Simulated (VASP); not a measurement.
# NaBeH3 in VASP: further runs

NaBeH3 is run at these levels: r2SCAN; tasks: single point.

Everything below comes from runs of VASP 6.6.1. Logs are shortened: lines on timing, memory, paths and dates and some standing lists are left out, and cuts for length are marked.

## 1. The cell of the first run

Symmetry: P4/mmm, No. 123, tetragonal system. Conventional cell: a = 3.307 Å, b = 3.307 Å, c = 3.417 Å, α = 90.00°, β = 90.00°, γ = 90.00°. Within 3.1 Å of Na (site symmetry 4/mmm) lie 12 H at 2.34 to 2.38 Å and 8 Be at 2.90 Å. Be (site symmetry 4/mmm) has 6 H at 1.65 to 1.71 Å within 2.2 Å. H (site symmetry mmm) has 2 Be at 1.65 Å within 2.2 Å. Within 2.4 Å of H (site symmetry 4/mmm) lie 2 Be at 1.71 Å and 4 Na at 2.34 Å and 8 H at 2.38 Å.

## 2. Single point, r2SCAN

File POSCAR:

```
NaBeH3
1.0
    3.3065513611      0.0000000000      0.0000000000
    0.0000000000      3.3065513611      0.0000000000
    0.0000000000      0.0000000000      3.4167697398
Na Be H
1 1 3
Direct
    0.5000000000      0.5000000000      0.5000000000
    0.0000000000      0.0000000000      0.0000000000
    0.5000000000      0.0000000000      0.0000000000
    0.0000000000      0.5000000000      0.0000000000
    0.0000000000      0.0000000000      0.5000000000
```

File INCAR.step1:

```
SYSTEM = NaBeH3
  PREC = Accurate
  ENCUT = 660
  ISMEAR = 0
  SIGMA = 0.05
  LREAL = .False.
  LASPH = .True.
  NELM = 120
  NBANDS = 14
  GGA = PE
  ALGO = Normal
  EDIFF = 1E-5
  LWAVE = .True.
  LCHARG = .False.
  GGA_COMPAT = .False.
```

File INCAR.step2:

```
SYSTEM = NaBeH3
  PREC = Accurate
  ENCUT = 660
  EDIFF = 1E-6
  ISMEAR = 0
  SIGMA = 0.05
  LREAL = .False.
  LASPH = .True.
  NELM = 120
  ALGO = Normal
  ISIF = 2
  LWAVE = .False.
  LCHARG = .True.
  METAGGA = R2SCAN
  LMIXTAU = .True.
  LELF = .True.
  LVHAR = .True.
  NBANDS = 14
  ISTART = 1
  GGA_COMPAT = .False.
```

File KPOINTS:

```
regular mesh
0
Gamma
  6 6 6
  0 0 0
```

Potentials or basis: VASP PAW PBE potentials, release 64 (Na_pv, Be, H).

Started as:

```sh
> cat potpaw_PBE.64/Na_pv/POTCAR potpaw_PBE.64/Be/POTCAR potpaw_PBE.64/H/POTCAR > POTCAR
> cp INCAR.step1 INCAR
> mpirun -np 1 vasp_std > vasp.out
> cp INCAR.step2 INCAR
> mpirun -np 1 vasp_std > vasp.out
```

OUTCAR:

```text
SYSTEM = NaBeH3
   PREC = Accurate
   ENCUT = 660
   EDIFF = 1E-6
   ISMEAR = 0
   LREAL = .False.
   LASPH = .True.
   NELM = 120
   ISIF = 2
   METAGGA = R2SCAN
   ISTART = 1

 ion  position               nearest neighbor table
   1  0.500  0.500  0.500-
   2  0.000  0.000  0.000-
   3  0.500  0.000  0.000-
   4  0.000  0.500  0.000-
   5  0.000  0.000  0.500-

  LATTYP: Found a simple tetragonal cell.
 ALAT       =     3.3065513611
 C/A-ratio  =     1.0333333333

  Lattice vectors:

 A1 = (   3.3065513611,   0.0000000000,   0.0000000000)
 A2 = (   0.0000000000,   3.3065513611,   0.0000000000)
 A3 = (   0.0000000000,   0.0000000000,   3.4167697398)

Analysis of symmetry for initial positions (statically):
=====================================================================
 Subroutine PRICEL returns:
 Original cell was already a primitive cell.

 Routine SETGRP: Setting up the symmetry group for a
 simple tetragonal supercell.

 Subroutine GETGRP returns: Found 16 space group operations
 (whereof 16 operations were pure point group operations)
 out of a pool of 16 trial point group operations.

The static configuration has the point symmetry D_4h.

Analysis of symmetry for dynamics (positions and initial velocities):
=====================================================================
 Subroutine PRICEL returns:
 Original cell was already a primitive cell.

 Routine SETGRP: Setting up the symmetry group for a
 simple tetragonal supercell.

 Subroutine GETGRP returns: Found 16 space group operations
 (whereof 16 operations were pure point group operations)
 out of a pool of 16 trial point group operations.

The dynamic configuration has the point symmetry D_4h.

 Subroutine INISYM returns: Found 16 space group operations
 (whereof 16 operations are pure point group operations),
 and found     1 'primitive' translations

----------------------------------------------------------------------------------------

                                     Primitive cell

  volume of cell :      37.3565

  direct lattice vectors                    reciprocal lattice vectors
     3.306551361  0.000000000  0.000000000     0.302429901  0.000000000  0.000000000
     0.000000000  3.306551361  0.000000000     0.000000000  0.302429901  0.000000000
[... 103 lines left out ...]
   NUPDOWN=      -1.0000    fix difference up-down
   EMIN   =  10.00;   EMAX   =-10.00  energy-range for DOS
   EFERMI =   0.00;   METHOD = LEGACY
   ISMEAR =     0;   SIGMA  =   0.05  broadening in eV -4-tet -1-fermi 0-gaus
   EFERMI_NEDOS =   21; number of points for ismear=-14 and -15
   IALGO  =     38    algorithm
   IMIX   =      4    mixing-type and parameters
     AMIX     =   0.40;   BMIX     =  1.00
     AMIX_MAG =   1.60;   BMIX_MAG =  1.00
  volume/ion in A,a.u.               =       7.47        50.42
  Fermi-wavevector in a.u.,A,eV,Ry     =   1.121192  2.118745 17.103483  1.257071
  Thomas-Fermi vector in A             =   2.257843
   LORBIT       =      0    0 simple, 1 ext, 2 COOP (PROOUT), +10 PAW based schemes
   METAGGA = R2SCAN    functional components
   LHFCALC =     F    Hartree Fock is set to
   AEXX    =    0.0000 exact exchange contribution
   IVDW    =     0    specifies the selected vdW correction
   LEPSILON=     F    determine dielectric tensor
   LRPA    =     F    only Hartree local field effects (RPA)
 non-spin polarized calculation
 Gauss-broadening in eV      SIGMA  =   0.05
  energy-cutoff  :      660.00
  volume of cell :       37.36
 maximum number of plane-waves:      1462
 NGX is ok and might be reduce to    28
   NGX = 13   NGY = 13   NGZ = 15

 number of electron      11.9999996 magnetization

 Free energy of the ion-electron system (eV)
  ---------------------------------------------------
  ext. energy  EPLUGINS =         0.00000000
  ---------------------------------------------------
  free energy    TOTEN  =       -18.88339209 eV

  energy without entropy =      -18.88339209  energy(sigma->0) =      -18.88339209

 E-fermi :   2.7892     XC(G=0):  -9.8282

 val. band max:        2.4583061947   @ k =   0.0000   0.0000   0.5000
 cond. band min:       3.6120952008   @ k =   0.5000   0.5000   0.5000
 fundamental gap:      1.1537890061
 Fermi energy:         2.7891956702

 k-point     1 :       0.0000    0.0000    0.0000
  band No.  band energies     occupation
      1     -22.3184      2.00000
      2     -22.3099      2.00000
      3     -22.3099      2.00000
      4      -7.5818      2.00000
      5       1.5471      2.00000
      6       1.8644      2.00000
      7       5.7880      0.00000
      8       6.3512      0.00000
      9       6.3512      0.00000
     10      13.4538      0.00000
     11      17.9656      0.00000
     12      18.5459      0.00000
     13      19.8578      0.00000
     14      20.0186      0.00000
[... 377 lines left out ...]
      1     -22.3797      2.00000
      2     -22.3516      2.00000
      3     -22.2991      2.00000
      4      -4.1946      2.00000
      5      -3.1941      2.00000
      6      -1.0536      2.00000
      7       6.6360      0.00000
      8       8.2604      0.00000
      9       9.7985      0.00000
     10      13.2285      0.00000
     11      14.5850      0.00000
     12      14.7152      0.00000
     13      15.7652      0.00000
     14      16.9497      0.00000

 [... further k-points ...]

------------------------ aborting loop because EDIFF is reached ----------------------------------------

  FORCE on cell =-STRESS in cart. coord.  units (eV):
  Direction    XX          YY          ZZ          XY          YZ          ZX
  --------------------------------------------------------------------------------------
  -------------------------------------------------------------------------------------
  Total       -0.1086403     -0.1086403     -0.5852226      0.0000000      0.0000000      0.0000000
  in kB       -4.6594579     -4.6594579    -25.0995211      0.0000000      0.0000000      0.0000000
  external PRESSURE =     -11.4728123 kB  Pullay stress =       0.0000000 kB

 VOLUME and BASIS-vectors are now :
 -----------------------------------------------------------------------------
  energy-cutoff  :      660.00
  volume of cell :       37.36
      direct lattice vectors                 reciprocal lattice vectors
     3.306551361  0.000000000  0.000000000     0.302429901  0.000000000  0.000000000
     0.000000000  3.306551361  0.000000000     0.000000000  0.302429901  0.000000000
     0.000000000  0.000000000  3.416769740     0.000000000  0.000000000  0.292674098

 POSITION                                       TOTAL-FORCE (eV/Angst)
 -----------------------------------------------------------------------------------
      1.65328      1.65328      1.70838         0.000000      0.000000      0.000000
      0.00000      0.00000      0.00000         0.000000      0.000000      0.000000
      1.65328      0.00000      0.00000         0.000000      0.000000      0.000000
      0.00000      1.65328      0.00000         0.000000      0.000000      0.000000
      0.00000      0.00000      1.70838         0.000000      0.000000      0.000000
 -----------------------------------------------------------------------------------
    total drift:                                0.000000      0.000000      0.000000

  FREE ENERGIE OF THE ION-ELECTRON SYSTEM (eV)
  ---------------------------------------------------
  free  energy   TOTEN  =       -18.8833920905 eV

  energy  without entropy=      -18.8833920905  energy(sigma->0) =      -18.88339209
```

OUTCAR.step1:

```text
SYSTEM = NaBeH3
   PREC = Accurate
   ENCUT = 660
   ISMEAR = 0
   LREAL = .False.
   LASPH = .True.
[... 642 lines left out ...]
      1.65328      0.00000      0.00000         0.000000      0.000000      0.000000
      0.00000      1.65328      0.00000         0.000000      0.000000      0.000000
      0.00000      0.00000      1.70838         0.000000      0.000000      0.000000
 -----------------------------------------------------------------------------------
    total drift:                                0.000000      0.000000      0.000000

  FREE ENERGIE OF THE ION-ELECTRON SYSTEM (eV)
  ---------------------------------------------------
  free  energy   TOTEN  =       -15.4873586682 eV

  energy  without entropy=      -15.4873586682  energy(sigma->0) =      -15.48735867
```

OSZICAR.step1:

```text
N       E                     dE             d eps       ncg     rms          rms(c)
DAV:   1     0.611462375618E+02    0.61146E+02   -0.71560E+03  1120   0.105E+03
DAV:   2    -0.127967824324E+02   -0.73943E+02   -0.70163E+02  1204   0.275E+02
DAV:   3    -0.162028347408E+02   -0.34061E+01   -0.33911E+01  1500   0.530E+01
DAV:   4    -0.162339864287E+02   -0.31152E-01   -0.31148E-01  1264   0.526E+00
DAV:   5    -0.162342417820E+02   -0.25535E-03   -0.25535E-03  1456   0.495E-01    0.470E+00
DAV:   6    -0.157233973002E+02    0.51084E+00   -0.16025E-01  1594   0.428E+00    0.254E+00
DAV:   7    -0.154877257833E+02    0.23567E+00   -0.30744E-01  1648   0.453E+00    0.387E-01
DAV:   8    -0.154875265558E+02    0.19923E-03   -0.13079E-02  1324   0.134E+00    0.842E-02
DAV:   9    -0.154873537249E+02    0.17283E-03   -0.85762E-04  1464   0.453E-01    0.393E-02
DAV:  10    -0.154873586682E+02   -0.49433E-05   -0.52200E-05  1348   0.626E-02
   1 F= -.15487359E+02 E0= -.15487359E+02  d E =-.240173E-21
```

It took 2.4 min on 1 thread of Intel Xeon 8481C, shared host; peak memory 0.17 GiB.

What came out:

| Item | Value |
| --- | --- |
| Free energy | -18.8834 eV |
| Pressure | -1.1 GPa |
| Band gap on the k mesh | 1.15 eV (least direct gap 3.92 eV) |

Caveat: the PAW data sets were made with another functional, which shifts forces and pressure a little. A k mesh can miss the band edges.

## 3. Single point, r2SCAN

Changes to POSCAR since step 2:

```diff
@@ -2,5 +2,5 @@
 1.0
-    3.3065513611      0.0000000000      0.0000000000
-    0.0000000000      3.3065513611      0.0000000000
-    0.0000000000      0.0000000000      3.4167697398
+    3.3808806387      0.0000000000      0.0000000000
+    0.0000000000      3.3808806387      0.0000000000
+    0.0000000000      0.0000000000      3.2681846174
 Na Be H
```

File INCAR.step1:

```
SYSTEM = NaBeH3
PREC = Accurate
ENCUT = 660
ISMEAR = 0
SIGMA = 0.05
LREAL = .False.
LASPH = .True.
NELM = 120
NBANDS = 14
GGA = PE
ALGO = Normal
EDIFF = 1E-5
LWAVE = .True.
LCHARG = .False.
GGA_COMPAT = .False.
```

File INCAR.step2:

```
SYSTEM = NaBeH3
PREC = Accurate
ENCUT = 660
EDIFF = 1E-6
ISMEAR = 0
SIGMA = 0.05
LREAL = .False.
LASPH = .True.
NELM = 120
ALGO = Normal
ISIF = 2
LWAVE = .False.
LCHARG = .False.
METAGGA = R2SCAN
LMIXTAU = .True.
NBANDS = 14
ISTART = 1
GGA_COMPAT = .False.
```

File KPOINTS:

```
Automatic mesh
0
Gamma
  6 6 6
  0 0 0
```

Potentials or basis: VASP PAW PBE potentials, release 64 (Na_pv, Be, H).

Started as:

```sh
> cat potpaw_PBE.64/Na_pv/POTCAR potpaw_PBE.64/Be/POTCAR potpaw_PBE.64/H/POTCAR > POTCAR
> cp INCAR.step1 INCAR
> mpirun -np 1 vasp_std > vasp.out
> cp INCAR.step2 INCAR
> mpirun -np 1 vasp_std > vasp.out
```

OUTCAR:

```text
SYSTEM = NaBeH3
   PREC = Accurate
   ENCUT = 660
   EDIFF = 1E-6
   ISMEAR = 0
   LREAL = .False.
   LASPH = .True.
   NELM = 120
   ISIF = 2
   METAGGA = R2SCAN
   ISTART = 1

 ion  position               nearest neighbor table
   1  0.500  0.500  0.500-
   2  0.000  0.000  0.000-   5 1.63   5 1.63
   3  0.500  0.000  0.000-
   4  0.000  0.500  0.000-
   5  0.000  0.000  0.500-   2 1.63   2 1.63

[... 609 lines left out ...]
  FORCE on cell =-STRESS in cart. coord.  units (eV):
  Direction    XX          YY          ZZ          XY          YZ          ZX
  --------------------------------------------------------------------------------------
  -------------------------------------------------------------------------------------
  Total       -0.3940795     -0.3940795      0.0656401      0.0000000      0.0000000      0.0000000
  in kB      -16.9016149    -16.9016149      2.8152286      0.0000000      0.0000000      0.0000000
  external PRESSURE =     -10.3293338 kB  Pullay stress =       0.0000000 kB

 VOLUME and BASIS-vectors are now :
 -----------------------------------------------------------------------------
  energy-cutoff  :      660.00
  volume of cell :       37.36
      direct lattice vectors                 reciprocal lattice vectors
     3.380880639  0.000000000  0.000000000     0.295780924  0.000000000  0.000000000
     0.000000000  3.380880639  0.000000000     0.000000000  0.295780924  0.000000000
     0.000000000  0.000000000  3.268184617     0.000000000  0.000000000  0.305980266

 POSITION                                       TOTAL-FORCE (eV/Angst)
 -----------------------------------------------------------------------------------
      1.69044      1.69044      1.63409         0.000000      0.000000      0.000000
      0.00000      0.00000      0.00000         0.000000      0.000000      0.000000
      1.69044      0.00000      0.00000         0.000000      0.000000      0.000000
      0.00000      1.69044      0.00000         0.000000      0.000000      0.000000
      0.00000      0.00000      1.63409         0.000000      0.000000      0.000000
 -----------------------------------------------------------------------------------
    total drift:                                0.000000      0.000000      0.000000

  FREE ENERGIE OF THE ION-ELECTRON SYSTEM (eV)
  ---------------------------------------------------
  free  energy   TOTEN  =       -18.8834728578 eV

  energy  without entropy=      -18.8834728578  energy(sigma->0) =      -18.88347286
```

OSZICAR.step1:

```text
N       E                     dE             d eps       ncg     rms          rms(c)
DAV:   1     0.602457781381E+02    0.60246E+02   -0.71914E+03  1120   0.107E+03
DAV:   2    -0.128004494208E+02   -0.73046E+02   -0.69192E+02  1198   0.275E+02
DAV:   3    -0.162028929836E+02   -0.34024E+01   -0.33907E+01  1462   0.530E+01
DAV:   4    -0.162336548912E+02   -0.30762E-01   -0.30757E-01  1252   0.526E+00
DAV:   5    -0.162339149983E+02   -0.26011E-03   -0.26010E-03  1462   0.502E-01    0.470E+00
DAV:   6    -0.157230235824E+02    0.51089E+00   -0.16124E-01  1576   0.428E+00    0.254E+00
DAV:   7    -0.154873242156E+02    0.23570E+00   -0.30804E-01  1600   0.453E+00    0.386E-01
DAV:   8    -0.154871290171E+02    0.19520E-03   -0.13112E-02  1360   0.134E+00    0.840E-02
DAV:   9    -0.154869601343E+02    0.16888E-03   -0.87891E-04  1440   0.452E-01    0.387E-02
DAV:  10    -0.154869642577E+02   -0.41234E-05   -0.51144E-05  1336   0.625E-02
   1 F= -.15486964E+02 E0= -.15486964E+02  d E =-.128954E-20
```

It took 69 s on 1 thread of Intel Xeon (Emerald Rapids), shared host; peak memory 0.17 GiB.

What came out:

- Free energy: -18.8835 eV
- Pressure: -1.0 GPa
- Band gap on the k mesh: 1.21 eV (least direct gap 4.11 eV)

Stress tensor (GPa, compression positive):
```
-1.69  0.00  0.00
 0.00 -1.69  0.00
 0.00  0.00  0.28
```

Caveat: the PAW data sets were made with another functional, which shifts forces and pressure a little. A k mesh can miss the band edges.

## 4. Single point, r2SCAN

Changes to POSCAR since step 3:

```diff
@@ -2,5 +2,5 @@
 1.0
-    3.3808806387      0.0000000000      0.0000000000
-    0.0000000000      3.3808806387      0.0000000000
-    0.0000000000      0.0000000000      3.2681846174
+    3.3428900000      0.0000000000      0.0000000000
+    0.0000000000      3.3428900000      0.0000000000
+    0.0000000000      0.0000000000      3.3428900000
 Na Be H
```

File INCAR.step1:

```
SYSTEM = NaBeH3
  PREC = Accurate
  ENCUT = 660
  ISMEAR = 0
  SIGMA = 0.05
  LREAL = .FALSE.
  LASPH = .TRUE.
  NELM = 120
  NBANDS = 14
  GGA = PE
  ALGO = Normal
  EDIFF = 1E-5
  LWAVE = .TRUE.
  LCHARG = .FALSE.
  GGA_COMPAT = .FALSE.
```

File INCAR.step2:

```
SYSTEM = NaBeH3
  PREC = Accurate
  ENCUT = 660
  EDIFF = 1E-6
  ISMEAR = 0
  SIGMA = 0.05
  LREAL = .FALSE.
  LASPH = .TRUE.
  NELM = 120
  ALGO = Normal
  ISIF = 2
  LWAVE = .FALSE.
  LCHARG = .FALSE.
  METAGGA = R2SCAN
  LMIXTAU = .TRUE.
  NBANDS = 14
  ISTART = 1
  GGA_COMPAT = .FALSE.
```

File KPOINTS:

```
regular mesh
0
G
  6 6 6
  0 0 0
```

Started as:

```sh
> cat potpaw_PBE.64/Na_pv/POTCAR potpaw_PBE.64/Be/POTCAR potpaw_PBE.64/H/POTCAR > POTCAR
> cp INCAR.step1 INCAR
> mpirun -np 1 vasp_std > vasp.out
> cp INCAR.step2 INCAR
> mpirun -np 1 vasp_std > vasp.out
```

Wall time 47 s (1 thread of Intel Xeon 8481C, shared host); peak memory 0.16 GiB.

The run converged. Its results:

| Item | Value |
| --- | --- |
| Free energy | -18.8882 eV |
| Pressure | -1.1 GPa |
| Band gap on the k mesh | 1.22 eV (least direct gap 4.45 eV) |

Levels at points of the mesh, in eV from the valence-band top:
```csv
k point,band 4,band 5,band 6,band 7,band 8,band 9
"(0.00, 0.00, 0.00)",-9.97,-0.67,-0.67,3.77,3.77,3.77
"(0.50, 0.00, 0.00)",-7.72,-6.21,0.00,4.80,4.80,9.20
"(0.50, 0.50, 0.00)",-5.32,-5.20,-5.20,3.38,6.16,8.13
"(0.50, 0.50, 0.50)",-4.62,-4.62,-4.62,1.22,4.95,4.95
```

Caveat: the PAW data sets were made with another functional, which shifts forces and pressure a little. A k mesh can miss the band edges.

## 5. The runs side by side

| cell | gap on the mesh (eV) | pressure (GPa) |
| --- | --- | --- |
| a = 3.307, b = 3.307, c = 3.417 Å, 5 atoms | 1.15 | -1.1 |
| a = 3.381, b = 3.381, c = 3.268 Å, 5 atoms | 1.21 | -1.0 |
| a = 3.343 Å, 5 atoms | 1.22 | -1.1 |

Alike in all rows: task single point; level r2SCAN; potentials or basis VASP PAW PBE potentials, release 64 (Na_pv, Be, H); no spin polarisation; k mesh 6 × 6 × 6; cutoff (eV) 660; smearing gaussian 0.05 eV.

Caveats: the PAW data sets were made with another functional, which shifts forces and pressure a little.

Total energies depend on the potentials used, so only differences within one code and one set of settings carry meaning.
